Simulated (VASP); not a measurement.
# HgPt (P4/mmm) in VASP: a series of runs

The runs below take HgPt through single point, with r2SCAN.

All numbers are computed with VASP 6.6.1; they aren't measurements. Logs are shortened: lines on timing, memory, paths and dates and some standing lists are left out, and cuts for length are marked.

### 1 The cell of the first run

Symmetry: P4/mmm, No. 123, tetragonal system. Conventional cell: a = 3.004 Å, b = 3.004 Å, c = 3.899 Å, α = 90.00°, β = 90.00°, γ = 90.00°. Hg (site symmetry 4/mmm) has 8 Pt at 2.88 Å and 6 Hg at 3.00 to 3.90 Å within 3.9 Å. Within 3.9 Å of Pt (site symmetry 4/mmm) lie 8 Hg at 2.88 Å and 6 Pt at 3.00 to 3.90 Å.

### 2 Single point, r2SCAN

Input file POSCAR:

```
HgPt
1.0
    3.0039053872      0.0000000000      0.0000000000
    0.0000000000      3.0039053872      0.0000000000
    0.0000000000      0.0000000000      3.8988873194
Hg Pt
1 1
Direct
    0.0000000000      0.0000000000      0.0000000000
    0.5000000000      0.5000000000      0.5000000000
```

Input file INCAR.step1:

```
PREC = Accurate
ENCUT = 520
ISMEAR = 0
SIGMA = 0.1
LREAL = F
LASPH = T
NELM = 80
NBANDS = 18
GGA = PE
ALGO = Normal
EDIFF = 1E-4
LWAVE = T
LCHARG = F
```

Input file INCAR.step2:

```
PREC = Accurate
ENCUT = 520
EDIFF = 1E-6
ISMEAR = 0
SIGMA = 0.1
LREAL = F
LASPH = T
NELM = 80
ALGO = Normal
ISIF = 2
LWAVE = F
LCHARG = F
METAGGA = R2SCAN
LMIXTAU = T
NBANDS = 18
ISTART = 1
```

Input file KPOINTS:

```
Automatic mesh
0
Gamma
  14 14 12
```

Potentials or basis: VASP PAW PBE potentials, release 64 (Hg, Pt).

Launch:

```
$ cat potpaw_PBE.64/Hg/POTCAR potpaw_PBE.64/Pt/POTCAR > POTCAR
$ cp INCAR.step1 INCAR
$ mpirun -np 1 vasp_std > vasp.out
$ cp INCAR.step2 INCAR
$ mpirun -np 1 vasp_std > vasp.out
```

OUTCAR:

```text
PREC = Accurate
   ENCUT = 520
   EDIFF = 1E-6
   ISMEAR = 0
   LREAL = F
   LASPH = T
   NELM = 80
   ISIF = 2
   METAGGA = R2SCAN
   ISTART = 1

 ion  position               nearest neighbor table
   1  0.000  0.000  0.000-   2 2.88   2 2.88   2 2.88   2 2.88   2 2.88   2 2.88   2 2.88   2 2.88

   2  0.500  0.500  0.500-   1 2.88   1 2.88   1 2.88   1 2.88   1 2.88   1 2.88   1 2.88   1 2.88

  LATTYP: Found a simple tetragonal cell.
 ALAT       =     3.0039053872
 C/A-ratio  =     1.2979394544

  Lattice vectors:

 A1 = (   3.0039053872,   0.0000000000,   0.0000000000)
 A2 = (   0.0000000000,   3.0039053872,   0.0000000000)
 A3 = (   0.0000000000,   0.0000000000,   3.8988873194)

Analysis of symmetry for initial positions (statically):
=====================================================================
 Subroutine PRICEL returns:
 Original cell was already a primitive cell.

 Routine SETGRP: Setting up the symmetry group for a
 simple tetragonal supercell.

 Subroutine GETGRP returns: Found 16 space group operations
 (whereof 16 operations were pure point group operations)
 out of a pool of 16 trial point group operations.

The static configuration has the point symmetry D_4h.

Analysis of symmetry for dynamics (positions and initial velocities):
=====================================================================
 Subroutine PRICEL returns:
 Original cell was already a primitive cell.

 Routine SETGRP: Setting up the symmetry group for a
 simple tetragonal supercell.

 Subroutine GETGRP returns: Found 16 space group operations
 (whereof 16 operations were pure point group operations)
 out of a pool of 16 trial point group operations.

The dynamic configuration has the point symmetry D_4h.

 Subroutine INISYM returns: Found 16 space group operations
 (whereof 16 operations are pure point group operations),
 and found     1 'primitive' translations

----------------------------------------------------------------------------------------

                                     Primitive cell

  volume of cell :      35.1814

  direct lattice vectors                    reciprocal lattice vectors
     3.003905387  0.000000000  0.000000000     0.332899966  0.000000000  0.000000000
     0.000000000  3.003905387  0.000000000     0.000000000  0.332899966  0.000000000
     0.000000000  0.000000000  3.898887319     0.000000000  0.000000000  0.256483432

  length of vectors
     3.003905387  3.003905387  3.898887319     0.332899966  0.332899966  0.256483432

  position of ions in fractional coordinates (direct lattice)
     0.000000000  0.000000000  0.000000000
     0.500000000  0.500000000  0.500000000

  ion indices of the primitive-cell ions
   primitive index   ion index
                 1           1
                 2           2

----------------------------------------------------------------------------------------

 KPOINTS: Automatic mesh

Automatic generation of k-mesh.
 Grid dimensions read from file:
 generate k-points for:   14   14   12

 Generating k-lattice:

  Cartesian coordinates                     Fractional coordinates (reciprocal lattice)
     0.023778569  0.000000000  0.000000000     0.071428571  0.000000000  0.000000000
     0.000000000  0.023778569  0.000000000     0.000000000  0.071428571  0.000000000
     0.000000000  0.000000000  0.021373619     0.000000000  0.000000000  0.083333333

  Length of vectors
     0.023778569  0.023778569  0.021373619

  Shift w.r.t. Gamma in fractional coordinates (k-lattice)
     0.000000000  0.000000000  0.000000000

 Subroutine IBZKPT returns following result:
 ===========================================

 Found    252 irreducible k-points:

 Following reciprocal coordinates:
            Coordinates               Weight
  0.000000  0.000000  0.000000      1.000000
  0.071429  0.000000  0.000000      4.000000
  0.142857  0.000000  0.000000      4.000000
  0.214286  0.000000  0.000000      4.000000
  0.285714  0.000000  0.000000      4.000000
  0.357143  0.000000  0.000000      4.000000
[... 16 lines left out ...]
  0.285714  0.214286  0.000000      8.000000
  0.357143  0.214286  0.000000      8.000000
 [... further k-points ...]
   k-points           NKPTS =    252   k-points in BZ     NKDIM =    252   number of bands    NBANDS=     18
   number of dos      NEDOS =    301   number of ions     NIONS =      2
   total plane-waves  NPLWV =  17280
   dimension x,y,z NGX =    24 NGY =   24 NGZ =   30
   dimension x,y,z NGXF=    48 NGYF=   48 NGZF=   60
   ions per type =               1   1
   NGX,Y,Z   is equivalent  to a cutoff of  13.28, 13.28, 12.79 a.u.
   NGXF,Y,Z  is equivalent  to a cutoff of  26.56, 26.56, 25.58 a.u.
 SYSTEM =  unknown system
   PREC   = accura    normal or accurate (medium, high low for compatibility)
   ISTART =      1    job   : 0-new  1-cont  2-samecut
   ICHARG =      0    charge: 1-file 2-atom 10-const
   ISPIN  =      1    spin polarized calculation?
   LNONCOLLINEAR =      F non collinear calculations
   LSORBIT =      F    spin-orbit coupling
   LASPH  =      T    aspherical Exc in radial PAW
   ENCUT  =  520.0 eV  38.22 Ry    6.18 a.u.   5.59  5.59  7.25*2*pi/ulx,y,z
   NELM   =     80;   NELMIN=  2; NELMDL=  0     # of ELM steps
   EDIFF  = 0.1E-05   stopping-criterion for ELM
   LREAL  =      F    real-space projection
   EDIFFG = 0.1E-04   stopping-criterion for IOM
   NSW    =      0    number of steps for IOM
   IBRION =     -1    ionic relax: 0-MD 1-quasi-New 2-CG
   NFREE  =      0    steps in history (QN), initial steepest desc. (CG)
   ISIF   =      2    stress and relaxation
   ISYM   =      2    0-nonsym 1-usesym 2-fastsym
   POTIM  = 0.5000    time-step for ionic-motion
   TEBEG  =    0.0;   TEEND  =   0.0 temperature during run
   PSTRESS=    0.0 pullay stress
   NELECT =      22.0000    total number of electrons
   NUPDOWN=      -1.0000    fix difference up-down
   EMIN   =  10.00;   EMAX   =-10.00  energy-range for DOS
   EFERMI =   0.00;   METHOD = LEGACY
   ISMEAR =     0;   SIGMA  =   0.10  broadening in eV -4-tet -1-fermi 0-gaus
   EFERMI_NEDOS =   21; number of points for ismear=-14 and -15
   IALGO  =     38    algorithm
   IMIX   =      4    mixing-type and parameters
     AMIX     =   0.40;   BMIX     =  1.00
     AMIX_MAG =   1.60;   BMIX_MAG =  1.00
  volume/ion in A,a.u.               =      17.59       118.71
  Fermi-wavevector in a.u.,A,eV,Ry     =   1.399946  2.645515 26.665367  1.959849
  Thomas-Fermi vector in A             =   2.522955
   LORBIT       =      0    0 simple, 1 ext, 2 COOP (PROOUT), +10 PAW based schemes
   METAGGA = R2SCAN    functional components
   LHFCALC =     F    Hartree Fock is set to
   AEXX    =    0.0000 exact exchange contribution
   IVDW    =     0    specifies the selected vdW correction
   LEPSILON=     F    determine dielectric tensor
   LRPA    =     F    only Hartree local field effects (RPA)
 non-spin polarized calculation
 Gauss-broadening in eV      SIGMA  =   0.10
  energy-cutoff  :      520.00
  volume of cell :       35.18
 maximum number of plane-waves:       964
 NGX is ok and might be reduce to    24
   NGX = 11   NGY = 11   NGZ = 15

 number of electron      22.0000001 magnetization

 Free energy of the ion-electron system (eV)
  ---------------------------------------------------
  ext. energy  EPLUGINS =         0.00000000
  ---------------------------------------------------
  free energy    TOTEN  =      -100.81662754 eV

  energy without entropy =     -100.81415179  energy(sigma->0) =     -100.81538967

 E-fermi :   6.7706     XC(G=0): -13.4762

 val. band max:        6.7684559687   @ k =   0.5000   0.5000   0.5000
 cond. band min:       6.7733710957   @ k =   0.2857   0.2143   0.5000
 fundamental gap:      0.0049151270
 Fermi energy:         6.7705967205

 k-point     1 :       0.0000    0.0000    0.0000
  band No.  band energies     occupation
      1      -3.7252      2.00000
      2      -2.1680      2.00000
      3      -1.9078      2.00000
      4      -0.5199      2.00000
      5      -0.5199      2.00000
      6       0.0476      2.00000
[... 10 lines left out ...]
     17      23.0109      0.00000
     18      24.9236      0.00000

 k-point     2 :       0.0714    0.0000    0.0000
  band No.  band energies     occupation
      1      -3.6113      2.00000
      2      -2.1190      2.00000
      3      -1.8589      2.00000
      4      -0.5591      2.00000
      5      -0.5028      2.00000
      6       0.0135      2.00000
[... 10 lines left out ...]
     17      23.3453      0.00000
     18      24.8775      0.00000

 k-point     3 :       0.1429    0.0000    0.0000
  band No.  band energies     occupation
      1      -3.2820      2.00000
      2      -1.9903      2.00000
      3      -1.7005      2.00000
      4      -0.6673      2.00000
      5      -0.4541      2.00000
      6      -0.0806      2.00000
[... 10 lines left out ...]
     17      23.2697      0.00000
     18      24.2279      0.00000

 k-point     4 :       0.2143    0.0000    0.0000
  band No.  band energies     occupation
      1      -2.7888      2.00000
      2      -1.8030      2.00000
      3      -1.4180      2.00000
      4      -0.8193      2.00000
      5      -0.3819      2.00000
      6      -0.2134      2.00000
[... 375 lines left out ...]
      4      -1.0049      2.00000
      5      -0.6706      2.00000
      6      -0.3386      2.00000
[... 10 lines left out ...]
     17      23.1533      0.00000
     18      23.4576      0.00000

 k-point    23 :       0.2857    0.2143    0.0000
  band No.  band energies     occupation
      1      -1.6700      2.00000
      2      -1.2302      2.00000
      3      -1.1552      2.00000
      4      -1.0046      2.00000
      5      -0.7807      2.00000
      6      -0.0584      2.00000
[... 10 lines left out ...]
     17      21.8451      0.00000
     18      22.0965      0.00000

 k-point    24 :       0.3571    0.2143    0.0000
  band No.  band energies     occupation
      1      -1.5540      2.00000
      2      -1.3039      2.00000
      3      -1.1480      2.00000
      4      -0.8744      2.00000
      5      -0.8612      2.00000
      6       0.7045      2.00000
[... 10 lines left out ...]
     17      20.3863      0.00000
     18      20.8403      0.00000

 [... further k-points ...]
[... 5 lines left out ...]
  --------------------------------------------------------------------------------------
  -------------------------------------------------------------------------------------
  Total        0.3172096      0.3172096      0.3956682      0.0000000     -0.0000000      0.0000000
  in kB       14.4458715     14.4458715     18.0189101      0.0000000     -0.0000000      0.0000000
  external PRESSURE =      15.6368844 kB  Pullay stress =       0.0000000 kB

 VOLUME and BASIS-vectors are now :
 -----------------------------------------------------------------------------
  energy-cutoff  :      520.00
  volume of cell :       35.18
      direct lattice vectors                 reciprocal lattice vectors
     3.003905387  0.000000000  0.000000000     0.332899966  0.000000000  0.000000000
     0.000000000  3.003905387  0.000000000     0.000000000  0.332899966  0.000000000
     0.000000000  0.000000000  3.898887319     0.000000000  0.000000000  0.256483432

 POSITION                                       TOTAL-FORCE (eV/Angst)
 -----------------------------------------------------------------------------------
      0.00000      0.00000      0.00000         0.000000      0.000000      0.000000
      1.50195      1.50195      1.94944         0.000000      0.000000      0.000000
 -----------------------------------------------------------------------------------
    total drift:                                0.000000      0.000000     -0.000000

  FREE ENERGIE OF THE ION-ELECTRON SYSTEM (eV)
  ---------------------------------------------------
  free  energy   TOTEN  =      -100.8166275385 eV

  energy  without entropy=     -100.8141517943  energy(sigma->0) =     -100.81538967
```

Wall time 6.5 min (1 thread of Intel Xeon 8259CL, shared host); peak memory 0.29 GiB.

Results:

```yaml
Free_energy: -100.8166 eV
Pressure: 1.6 GPa
Band_gap_on_the_k_mesh: zero (bands 11 and 12 overlap by 4.10 eV)
```

Stress tensor (GPa, compression positive):
```
1.44 0.00 0.00
0.00 1.44 0.00
0.00 0.00 1.80
```

Caveat: the PAW data sets were made with another functional, which shifts forces and pressure a little; spin-orbit coupling is left out, which moves the levels of the heavy elements.

### 3 Single point, r2SCAN (18.12 Å³/atom)

This run uses another cell than the first one, of 18.12 Å³/atom.

Input file POSCAR:

```
HgPt
1.0
    3.0336489590      0.0000000000      0.0000000000
    0.0000000000      3.0336489590      0.0000000000
    0.0000000000      0.0000000000      3.9374926748
Hg Pt
1 1
Direct
    0.0000000000      0.0000000000      0.0000000000
    0.5000000000      0.5000000000      0.5000000000
```

Input file INCAR.step1:

```
PREC = Accurate ; ENCUT = 520
ISMEAR = 0 ; SIGMA = 0.1
LREAL = False ; LASPH = True
NELM = 80 ; NBANDS = 18
GGA = PE ; ALGO = Normal
EDIFF = 1E-4 ; LWAVE = True
LCHARG = False
```

Input file INCAR.step2:

```
PREC = Accurate ; ENCUT = 520
EDIFF = 1E-6 ; ISMEAR = 0
SIGMA = 0.1 ; LREAL = False
LASPH = True ; NELM = 80
ALGO = Normal ; ISIF = 2
LWAVE = False ; LCHARG = False
METAGGA = R2SCAN ; LMIXTAU = True
NBANDS = 18 ; ISTART = 1
```

Input file KPOINTS:

```
regular mesh
0
Gamma
  14 14 12
```

Potentials or basis: VASP PAW PBE potentials, release 64 (Hg, Pt).

Launch:

```
$ cat potpaw_PBE.64/Hg/POTCAR potpaw_PBE.64/Pt/POTCAR > POTCAR
$ cp INCAR.step1 INCAR
$ mpirun -np 1 vasp_std > vasp.out
$ cp INCAR.step2 INCAR
$ mpirun -np 1 vasp_std > vasp.out
```

OUTCAR:

```text
PREC = Accurate
   ENCUT = 520
   EDIFF = 1E-6
   ISMEAR = 0
   LREAL = False
   LASPH = True
   NELM = 80
   ISIF = 2
   METAGGA = R2SCAN
   ISTART = 1

 ion  position               nearest neighbor table
   1  0.000  0.000  0.000-   2 2.91   2 2.91   2 2.91   2 2.91   2 2.91   2 2.91   2 2.91   2 2.91

   2  0.500  0.500  0.500-   1 2.91   1 2.91   1 2.91   1 2.91   1 2.91   1 2.91   1 2.91   1 2.91

  LATTYP: Found a simple tetragonal cell.
 ALAT       =     3.0336489590
 C/A-ratio  =     1.2979394544

  Lattice vectors:

[... 192 lines left out ...]
      5      -0.7991      2.00000
      6      -0.2783      2.00000
[... 481 lines left out ...]
      5      -1.1156      2.00000
      6       0.4469      2.00000
[... 10 lines left out ...]
     17      19.7291      0.00000
     18      20.2112      0.00000

 [... further k-points ...]
[... 5 lines left out ...]
  --------------------------------------------------------------------------------------
  -------------------------------------------------------------------------------------
  Total       -0.7196814     -0.7196814     -0.6594747      0.0000000     -0.0000000      0.0000000
  in kB      -31.8200204    -31.8200204    -29.1580399      0.0000000     -0.0000000      0.0000000
  external PRESSURE =     -30.9326936 kB  Pullay stress =       0.0000000 kB

 VOLUME and BASIS-vectors are now :
 -----------------------------------------------------------------------------
  energy-cutoff  :      520.00
  volume of cell :       36.24
      direct lattice vectors                 reciprocal lattice vectors
     3.033648959  0.000000000  0.000000000     0.329636030  0.000000000  0.000000000
     0.000000000  3.033648959  0.000000000     0.000000000  0.329636030  0.000000000
     0.000000000  0.000000000  3.937492675     0.000000000  0.000000000  0.253968726

 POSITION                                       TOTAL-FORCE (eV/Angst)
 -----------------------------------------------------------------------------------
      0.00000      0.00000      0.00000         0.000000      0.000000      0.000000
      1.51682      1.51682      1.96875         0.000000      0.000000      0.000000
 -----------------------------------------------------------------------------------
    total drift:                                0.000000      0.000000     -0.000000

  FREE ENERGIE OF THE ION-ELECTRON SYSTEM (eV)
  ---------------------------------------------------
  free  energy   TOTEN  =      -100.8114830711 eV

  energy  without entropy=     -100.8088503087  energy(sigma->0) =     -100.81016669
```

It took 4.8 min on 1 thread of Intel Xeon 8259CL, shared host; peak memory 0.29 GiB.

Results:

```yaml
Free_energy: -100.8115 eV
Pressure: -3.1 GPa
Band_gap_on_the_k_mesh: zero (bands 11 and 12 overlap by 4.00 eV)
```

Stress tensor (GPa, compression positive):
```
-3.18  0.00  0.00
 0.00 -3.18  0.00
 0.00  0.00 -2.92
```

Caveat: the cell stands under tension; the PAW data sets were made with another functional, which shifts forces and pressure a little; spin-orbit coupling is left out, which moves the levels of the heavy elements.

The gap in the log of VASP goes by the Fermi energy; the results here count the filled bands.